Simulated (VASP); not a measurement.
# LaNi2Ge2 (I4/mmm) in VASP: single point with r2SCAN

Aim: the single point of LaNi2Ge2 with r2SCAN.

Everything below comes from runs of VASP 6.6.1. Logs are shortened: lines on timing, memory, paths and dates and some standing lists are left out, and cuts for length are marked.

**1. The structure**

The structure is tetragonal, space group I4/mmm (No. 139). The conventional cell has a = 4.184 Å, b = 4.184 Å, c = 9.882 Å, α = 90.00°, β = 90.00°, γ = 90.00°. Around La (site symmetry 4/mmm) lie 8 Ni at 3.24 Å and 10 Ge at 3.25 to 3.59 Å. Around Ni (site symmetry -4m2) lie 4 Ge at 2.37 Å. Ge (site symmetry 4mm) has 4 Ni at 2.37 Å and 1 Ge at 2.70 Å as nearest neighbours.

The cell is a database's computed one.

**2. Single point, r2SCAN**

File POSCAR:

```
LaNi2Ge2
1.0
   -2.0921672571      2.0921672571      4.9407751216
    2.0921672571     -2.0921672571      4.9407751216
    2.0921672571      2.0921672571     -4.9407751216
La Ni Ge
1 2 2
Direct
    0.0000000000      0.0000000000      0.0000000000
    0.2500000000      0.7500000000      0.5000000000
    0.7500000000      0.2500000000      0.5000000000
    0.6366058800      0.6366058800      0.0000000000
    0.3633941200      0.3633941200      0.0000000000
```

File INCAR.step1:

```
PREC = Accurate
ENCUT = 520
ISMEAR = 0
SIGMA = 0.1
LREAL = False
LASPH = True
NELM = 100
NBANDS = 38
GGA = PE
ALGO = Normal
EDIFF = 1E-4
LWAVE = True
LCHARG = False
```

File INCAR.step2:

```
PREC = Accurate
ENCUT = 520
EDIFF = 1E-6
ISMEAR = 0
SIGMA = 0.1
LREAL = False
LASPH = True
NELM = 100
ALGO = Normal
ISIF = 2
LWAVE = False
LCHARG = True
METAGGA = R2SCAN
LMIXTAU = True
LELF = True
LVHAR = True
NBANDS = 38
ISTART = 1
```

File KPOINTS:

```
regular mesh
0
Gamma
  6 6 6
```

Potentials or basis: VASP PAW PBE potentials, release 64 (La, Ni, Ge_d).

Launch:

```bash
cat potpaw_PBE.64/La/POTCAR potpaw_PBE.64/Ni/POTCAR potpaw_PBE.64/Ge_d/POTCAR > POTCAR
cp INCAR.step1 INCAR
mpirun -np 1 vasp_std > vasp.out
cp INCAR.step2 INCAR
mpirun -np 1 vasp_std > vasp.out
```

OUTCAR:

```text
PREC = Accurate
   ENCUT = 520
   EDIFF = 1E-6
   ISMEAR = 0
   LREAL = False
   LASPH = True
   NELM = 100
   ISIF = 2
   METAGGA = R2SCAN
   ISTART = 1

 ion  position               nearest neighbor table
   1  0.000  0.000  0.000-   3 3.24   2 3.24   2 3.24   3 3.24   2 3.24   3 3.24   3 3.24   2 3.24
                             4 3.25   5 3.25   4 3.25   5 3.25   4 3.25   5 3.25   4 3.25   5 3.25
   2  0.250  0.750  0.500-   5 2.37   4 2.37   5 2.37   4 2.37   3 2.96   3 2.96   3 2.96   3 2.96
                             1 3.24   1 3.24   1 3.24   1 3.24
   3  0.750  0.250  0.500-   5 2.37   4 2.37   5 2.37   4 2.37   2 2.96   2 2.96   2 2.96   2 2.96
                             1 3.24   1 3.24   1 3.24   1 3.24
   4  0.637  0.637  0.000-   2 2.37   3 2.37   2 2.37   3 2.37   5 2.70   1 3.25   1 3.25   1 3.25
                             1 3.25
   5  0.363  0.363  0.000-   2 2.37   3 2.37   2 2.37   3 2.37   4 2.70   1 3.25   1 3.25   1 3.25
                             1 3.25

  LATTYP: Found a body centered tetragonal cell.
 ALAT       =     4.1843345142
 C/A-ratio  =     2.3615583815

  Lattice vectors:

 A1 = (  -2.0921672571,   2.0921672571,   4.9407751216)
 A2 = (   2.0921672571,  -2.0921672571,   4.9407751216)
 A3 = (   2.0921672571,   2.0921672571,  -4.9407751216)

Analysis of symmetry for initial positions (statically):
=====================================================================
 Subroutine PRICEL returns:
 Original cell was already a primitive cell.

 Routine SETGRP: Setting up the symmetry group for a
 body centered tetragonal supercell.

 Subroutine GETGRP returns: Found 16 space group operations
 (whereof 16 operations were pure point group operations)
 out of a pool of 16 trial point group operations.

The static configuration has the point symmetry D_4h.

Analysis of symmetry for dynamics (positions and initial velocities):
=====================================================================
 Subroutine PRICEL returns:
 Original cell was already a primitive cell.

 Routine SETGRP: Setting up the symmetry group for a
 body centered tetragonal supercell.

 Subroutine GETGRP returns: Found 16 space group operations
 (whereof 16 operations were pure point group operations)
 out of a pool of 16 trial point group operations.

The dynamic configuration has the point symmetry D_4h.

 Subroutine INISYM returns: Found 16 space group operations
 (whereof 16 operations are pure point group operations),
 and found     1 'primitive' translations

----------------------------------------------------------------------------------------

                                     Primitive cell

[... 102 lines left out ...]
   ISIF   =      2    stress and relaxation
   ISYM   =      2    0-nonsym 1-usesym 2-fastsym
   POTIM  = 0.5000    time-step for ionic-motion
   TEBEG  =    0.0;   TEEND  =   0.0 temperature during run
   PSTRESS=    0.0 pullay stress
   NELECT =      59.0000    total number of electrons
   NUPDOWN=      -1.0000    fix difference up-down
   EMIN   =  10.00;   EMAX   =-10.00  energy-range for DOS
   EFERMI =   0.00;   METHOD = LEGACY
   ISMEAR =     0;   SIGMA  =   0.10  broadening in eV -4-tet -1-fermi 0-gaus
   EFERMI_NEDOS =   21; number of points for ismear=-14 and -15
   IALGO  =     38    algorithm
   IMIX   =      4    mixing-type and parameters
     AMIX     =   0.40;   BMIX     =  1.00
     AMIX_MAG =   1.60;   BMIX_MAG =  1.00
  volume/ion in A,a.u.               =      17.30       116.75
  Fermi-wavevector in a.u.,A,eV,Ry     =   1.441041  2.723172 28.253830  2.076598
  Thomas-Fermi vector in A             =   2.559717
   LORBIT       =      0    0 simple, 1 ext, 2 COOP (PROOUT), +10 PAW based schemes
   METAGGA = R2SCAN    functional components
   LHFCALC =     F    Hartree Fock is set to
   AEXX    =    0.0000 exact exchange contribution
   IVDW    =     0    specifies the selected vdW correction
   LEPSILON=     F    determine dielectric tensor
   LRPA    =     F    only Hartree local field effects (RPA)
 non-spin polarized calculation
 Gauss-broadening in eV      SIGMA  =   0.10
  energy-cutoff  :      520.00
  volume of cell :       86.51
 maximum number of plane-waves:      2352
 NGX is ok and might be reduce to    48
   NGX = 21   NGY = 21   NGZ = 21

 number of electron      59.0000002 magnetization

 Free energy of the ion-electron system (eV)
  ---------------------------------------------------
  ext. energy  EPLUGINS =         0.00000000
  ---------------------------------------------------
  free energy    TOTEN  =       -84.97909224 eV

  energy without entropy =      -84.95990578  energy(sigma->0) =      -84.96949901

 E-fermi :   8.5554     XC(G=0): -12.5542

 val. band max:        8.5281708778   @ k =  -0.3333  -0.3333   0.3333
 cond. band min:       8.5606815230   @ k =  -0.1667   0.3333   0.1667
 fundamental gap:      0.0325106452
 Fermi energy:         8.5553706005

 k-point     1 :       0.0000    0.0000    0.0000
  band No.  band energies     occupation
      1     -24.8928      2.00000
      2     -16.2617      2.00000
      3     -16.2153      2.00000
      4     -16.2153      2.00000
      5     -16.1782      2.00000
      6     -16.1782      2.00000
[... 973 lines left out ...]
     37      11.6080      0.00000
     38      11.6938      0.00000

 [... further k-points ...]

------------------------ aborting loop because EDIFF is reached ----------------------------------------

  FORCE on cell =-STRESS in cart. coord.  units (eV):
  Direction    XX          YY          ZZ          XY          YZ          ZX
  --------------------------------------------------------------------------------------
  -------------------------------------------------------------------------------------
  Total        0.0623164      0.0623164     -0.0101365      0.0000000     -0.0000000      0.0000000
  in kB        1.1541576      1.1541576     -0.1877378      0.0000000     -0.0000000      0.0000000
  external PRESSURE =       0.7068591 kB  Pullay stress =       0.0000000 kB

 VOLUME and BASIS-vectors are now :
 -----------------------------------------------------------------------------
  energy-cutoff  :      520.00
  volume of cell :       86.51
      direct lattice vectors                 reciprocal lattice vectors
    -2.092167257  2.092167257  4.940775122     0.000000000  0.238986629  0.101198696
     2.092167257 -2.092167257  4.940775122     0.238986629  0.000000000  0.101198696
     2.092167257  2.092167257 -4.940775122     0.238986629  0.238986629  0.000000000

 POSITION                                       TOTAL-FORCE (eV/Angst)
 -----------------------------------------------------------------------------------
      0.00000      0.00000      0.00000         0.000000      0.000000      0.000000
      2.09217      0.00000      2.47039         0.000000      0.000000      0.000000
      0.00000      2.09217      2.47039         0.000000      0.000000      0.000000
      0.00000      0.00000      6.29065        -0.000000     -0.000000     -0.049150
      0.00000      0.00000      3.59090        -0.000000     -0.000000      0.049150
 -----------------------------------------------------------------------------------
    total drift:                                0.000000     -0.000000      0.000000

  FREE ENERGIE OF THE ION-ELECTRON SYSTEM (eV)
  ---------------------------------------------------
  free  energy   TOTEN  =       -84.9790922368 eV

  energy  without entropy=      -84.9599057780  energy(sigma->0) =      -84.96949901
```

Wall time 9.2 min (1 thread of Intel Xeon Platinum 8488C (Sapphire Rapids), shared host); peak memory 0.44 GiB.

What came out:

```yaml
Free_energy: -84.9791 eV
Pressure: 0.1 GPa
Largest_force: 0.049 eV/Å
Band_gap_on_the_k_mesh: none (metal or under the smearing width)
```

Forces on the atoms (eV/Å):
```
La   0.000  0.000  0.000
Ni   0.000  0.000  0.000
Ni   0.000  0.000  0.000
Ge   0.000  0.000 -0.049
Ge   0.000  0.000  0.049
```

Caveat: the PAW data sets were made with another functional, which shifts forces and pressure a little.
